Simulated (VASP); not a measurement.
# ZnNi (P4/mmm) in VASP: a series of runs, part 2 of 2

VASP 6.6.1.

## (3) Single point, r2SCAN (11.21 Å³/atom)

This run uses another cell than the first one, of 11.21 Å³/atom.

File POSCAR:

```
ZnNi
1.0
    2.6655099760      0.0000000000      0.0000000000
    0.0000000000      2.6655099760      0.0000000000
    0.0000000000      0.0000000000      3.1565402990
Zn Ni
1 1
Direct
    0.5000000000      0.5000000000      0.5000000000
    0.0000000000      0.0000000000      0.0000000000
```

File INCAR.step1:

```
PREC = Accurate
ENCUT = 520
ISMEAR = 0
SIGMA = 0.1
LREAL = False
LASPH = True
NELM = 80
NBANDS = 18
GGA = PE
ALGO = Normal
EDIFF = 1E-4
LWAVE = True
LCHARG = False
```

File INCAR.step2:

```
PREC = Accurate
ENCUT = 520
EDIFF = 1E-6
ISMEAR = 0
SIGMA = 0.1
LREAL = False
LASPH = True
NELM = 80
ALGO = Normal
ISIF = 2
LWAVE = False
LCHARG = False
METAGGA = R2SCAN
LMIXTAU = True
NBANDS = 18
ISTART = 1
```

File KPOINTS:

```
regular mesh
0
Gamma
  16 16 14
```

Potentials or basis: VASP PAW PBE potentials, release 64 (Zn, Ni).

On the command line:

```
cat potpaw_PBE.64/Zn/POTCAR potpaw_PBE.64/Ni/POTCAR > POTCAR
cp INCAR.step1 INCAR
mpirun -np 1 vasp_std > vasp.out
cp INCAR.step2 INCAR
mpirun -np 1 vasp_std > vasp.out
```

OUTCAR:

```text
PREC = Accurate
   ENCUT = 520
   EDIFF = 1E-6
   ISMEAR = 0
   LREAL = False
   LASPH = True
   NELM = 80
   ISIF = 2
   METAGGA = R2SCAN
   ISTART = 1

 ion  position               nearest neighbor table
   1  0.500  0.500  0.500-   2 2.46   2 2.46   2 2.46   2 2.46   2 2.46   2 2.46   2 2.46   2 2.46

   2  0.000  0.000  0.000-   1 2.46   1 2.46   1 2.46   1 2.46   1 2.46   1 2.46   1 2.46   1 2.46

  LATTYP: Found a simple tetragonal cell.
 ALAT       =     2.6655099760
 C/A-ratio  =     1.1842162766

  Lattice vectors:

 A1 = (   2.6655099760,   0.0000000000,   0.0000000000)
 A2 = (   0.0000000000,   2.6655099760,   0.0000000000)
 A3 = (   0.0000000000,   0.0000000000,   3.1565402990)

Analysis of symmetry for initial positions (statically):
=====================================================================
 Subroutine PRICEL returns:
 Original cell was already a primitive cell.

 Routine SETGRP: Setting up the symmetry group for a
 simple tetragonal supercell.

 Subroutine GETGRP returns: Found 16 space group operations
 (whereof 16 operations were pure point group operations)
 out of a pool of 16 trial point group operations.

The static configuration has the point symmetry D_4h.

Analysis of symmetry for dynamics (positions and initial velocities):
=====================================================================
 Subroutine PRICEL returns:
 Original cell was already a primitive cell.

 Routine SETGRP: Setting up the symmetry group for a
 simple tetragonal supercell.

 Subroutine GETGRP returns: Found 16 space group operations
 (whereof 16 operations were pure point group operations)
 out of a pool of 16 trial point group operations.

The dynamic configuration has the point symmetry D_4h.

 Subroutine INISYM returns: Found 16 space group operations
 (whereof 16 operations are pure point group operations),
 and found     1 'primitive' translations

----------------------------------------------------------------------------------------

[... 111 lines left out ...]
     AMIX     =   0.40;   BMIX     =  1.00
     AMIX_MAG =   1.60;   BMIX_MAG =  1.00
  volume/ion in A,a.u.               =      11.21        75.67
  Fermi-wavevector in a.u.,A,eV,Ry     =   1.626641  3.073906 36.000488  2.645961
  Thomas-Fermi vector in A             =   2.719567
   LORBIT       =      0    0 simple, 1 ext, 2 COOP (PROOUT), +10 PAW based schemes
   METAGGA = R2SCAN    functional components
   LHFCALC =     F    Hartree Fock is set to
   AEXX    =    0.0000 exact exchange contribution
   IVDW    =     0    specifies the selected vdW correction
   LEPSILON=     F    determine dielectric tensor
   LRPA    =     F    only Hartree local field effects (RPA)
 non-spin polarized calculation
 Gauss-broadening in eV      SIGMA  =   0.10
  energy-cutoff  :      520.00
  volume of cell :       22.43
 maximum number of plane-waves:       622
 NGX is ok and might be reduce to    20
   NGX =  9   NGY =  9   NGZ = 11

 number of electron      22.0000010 magnetization

 Free energy of the ion-electron system (eV)
  ---------------------------------------------------
  ext. energy  EPLUGINS =         0.00000000
  ---------------------------------------------------
  free energy    TOTEN  =       -21.34753526 eV

  energy without entropy =      -21.34486910  energy(sigma->0) =      -21.34620218

 E-fermi :   6.6666     XC(G=0): -14.3559

 val. band max:        6.6664263926   @ k =   0.3750   0.3750   0.2857
 cond. band min:       6.6699536112   @ k =   0.4375   0.1875   0.4286
 fundamental gap:      0.0035272186
 Fermi energy:         6.6666224385

 k-point     1 :       0.0000    0.0000    0.0000
  band No.  band energies     occupation
      1      -4.3669      2.00000
      2      -1.5772      2.00000
      3      -1.4979      2.00000
      4      -0.5672      2.00000
      5      -0.5672      2.00000
      6      -0.3701      2.00000
[... 481 lines left out ...]
      5      -0.5514      2.00000
      6       1.4009      2.00000
[... 10 lines left out ...]
     17      20.9738      0.00000
     18      21.6510      0.00000

 [... further k-points ...]

------------------------ aborting loop because EDIFF is reached ----------------------------------------

  FORCE on cell =-STRESS in cart. coord.  units (eV):
  Direction    XX          YY          ZZ          XY          YZ          ZX
  --------------------------------------------------------------------------------------
  -------------------------------------------------------------------------------------
  Total        0.9188320      0.9188320      0.8852193      0.0000000      0.0000000      0.0000000
  in kB       65.6409328     65.6409328     63.2396580      0.0000000      0.0000000      0.0000000
  external PRESSURE =      64.8405079 kB  Pullay stress =       0.0000000 kB

 VOLUME and BASIS-vectors are now :
 -----------------------------------------------------------------------------
  energy-cutoff  :      520.00
  volume of cell :       22.43
      direct lattice vectors                 reciprocal lattice vectors
     2.665509976  0.000000000  0.000000000     0.375162730  0.000000000  0.000000000
     0.000000000  2.665509976  0.000000000     0.000000000  0.375162730  0.000000000
     0.000000000  0.000000000  3.156540299     0.000000000  0.000000000  0.316802545

 POSITION                                       TOTAL-FORCE (eV/Angst)
 -----------------------------------------------------------------------------------
      1.33275      1.33275      1.57827         0.000000      0.000000      0.000000
      0.00000      0.00000      0.00000         0.000000      0.000000      0.000000
 -----------------------------------------------------------------------------------
    total drift:                               -0.000000      0.000000      0.000000

  FREE ENERGIE OF THE ION-ELECTRON SYSTEM (eV)
  ---------------------------------------------------
  free  energy   TOTEN  =       -21.3475352638 eV

  energy  without entropy=      -21.3448690996  energy(sigma->0) =      -21.34620218
```

OUTCAR.step1:

```text
PREC = Accurate
   ENCUT = 520
   ISMEAR = 0
   LREAL = False
   LASPH = True
[... 728 lines left out ...]
      1.33275      1.33275      1.57827         0.000000      0.000000      0.000000
      0.00000      0.00000      0.00000         0.000000      0.000000      0.000000
 -----------------------------------------------------------------------------------
    total drift:                               -0.000000      0.000000      0.000000

  FREE ENERGIE OF THE ION-ELECTRON SYSTEM (eV)
  ---------------------------------------------------
  free  energy   TOTEN  =        -7.0170723115 eV

  energy  without entropy=       -7.0143413095  energy(sigma->0) =       -7.01570681
```

Run time: 8.6 min. Hardware: 1 thread of Intel Xeon 8259CL, shared host; peak memory 0.26 GiB.

Results:

```
Free energy            : -21.3475 eV
Pressure               : 6.5 GPa
Band gap on the k mesh : zero (bands 11 and 12 overlap by 6.75 eV)
```

Caveat: the cell stands under pressure; the PAW data sets were made with another functional, which shifts forces and pressure a little. Spin polarisation is off, so any magnetic state and its effect on volume and gap are missing.

## (4) Single point, r2SCAN

This run uses another cell than the first one, of 11.56 Å³/atom.

File POSCAR:

```
ZnNi
1.0
    2.6927109361      0.0000000000      0.0000000000
    0.0000000000      2.6927109361      0.0000000000
    0.0000000000      0.0000000000      3.1887521187
Zn Ni
1 1
Direct
    0.5000000000      0.5000000000      0.5000000000
    0.0000000000      0.0000000000      0.0000000000
```

INCAR.step1 is that of step 3.

INCAR.step2, as its differences from that of step 3:

```diff
@@ -2,3 +2,3 @@
 ENCUT = 520
-EDIFF = 1E-6
+EDIFF = 1E-7
 ISMEAR = 0
```

File KPOINTS:

```
Automatic mesh
0
Gamma
  16 16 14
```

On the command line:

```
cat potpaw_PBE.64/Zn/POTCAR potpaw_PBE.64/Ni/POTCAR > POTCAR
cp INCAR.step1 INCAR
mpirun -np 1 vasp_std > vasp.out
cp INCAR.step2 INCAR
mpirun -np 1 vasp_std > vasp.out
```

Wall time 9.5 min (1 thread of Intel Xeon 8259CL, shared host); peak memory 0.27 GiB.

Results (log left out):

```yaml
Free_energy: -21.3632 eV
Pressure: 1.0 GPa
Band_gap_on_the_k_mesh: zero (bands 11 and 12 overlap by 6.61 eV)
```

Stress tensor (GPa, compression positive):
```
1.02 0.00 0.00
0.00 1.02 0.00
0.00 0.00 0.91
```

Levels at points of the mesh, in eV from the Fermi level:
| k point | band 8 | band 9 | band 10 | band 11 | band 12 | band 13 | band 14 | band 15 |
| --- | --- | --- | --- | --- | --- | --- | --- | --- |
| (0.00, 0.00, 0.00) | -2.30 | -1.00 | -1.00 | -0.81 | 3.91 | 10.21 | 10.28 | 10.28 |
| (0.50, 0.00, 0.00) | -2.39 | -2.37 | -1.58 | -1.07 | 0.43 | 11.46 | 11.70 | 12.71 |
| (0.50, 0.50, 0.00) | -1.45 | -1.45 | -0.56 | -0.56 | -0.26 | 5.03 | 5.58 | 13.78 |
| (0.00, 0.00, 0.50) | -2.60 | -1.49 | -1.49 | -0.94 | -0.85 | 15.08 | 15.08 | 16.06 |
| (0.50, 0.00, 0.50) | -2.09 | -1.58 | -1.25 | -1.05 | -0.74 | 3.40 | 3.89 | 18.43 |
| (0.50, 0.50, 0.50) | -3.34 | -0.82 | -0.25 | 5.70 | 5.70 | 5.85 | 5.85 | 5.95 |

Caveat: the PAW data sets were made with another functional, which shifts forces and pressure a little. Spin polarisation is off, so any magnetic state and its effect on volume and gap are missing.

## (5) Summary

| cell | gap on the mesh (eV) | pressure (GPa) |
| --- | --- | --- |
| a = 2.638, b = 2.638, c = 3.124 Å, 2 atoms | none | 13.3 |
| a = 2.666, b = 2.666, c = 3.157 Å, 2 atoms | none | 6.5 |
| a = 2.693, b = 2.693, c = 3.189 Å, 2 atoms | none | 1.0 |

Alike in all rows: task single point; level r2SCAN; potentials or basis VASP PAW PBE potentials, release 64 (Zn, Ni); no spin polarisation; k mesh 16 × 16 × 14; cutoff (eV) 520; smearing gaussian 0.1 eV.

Caveats: the PAW data sets were made with another functional, which shifts forces and pressure a little; the cell stands under pressure (at least some runs).

Absolute energies hang on the potentials; compare differences alone.
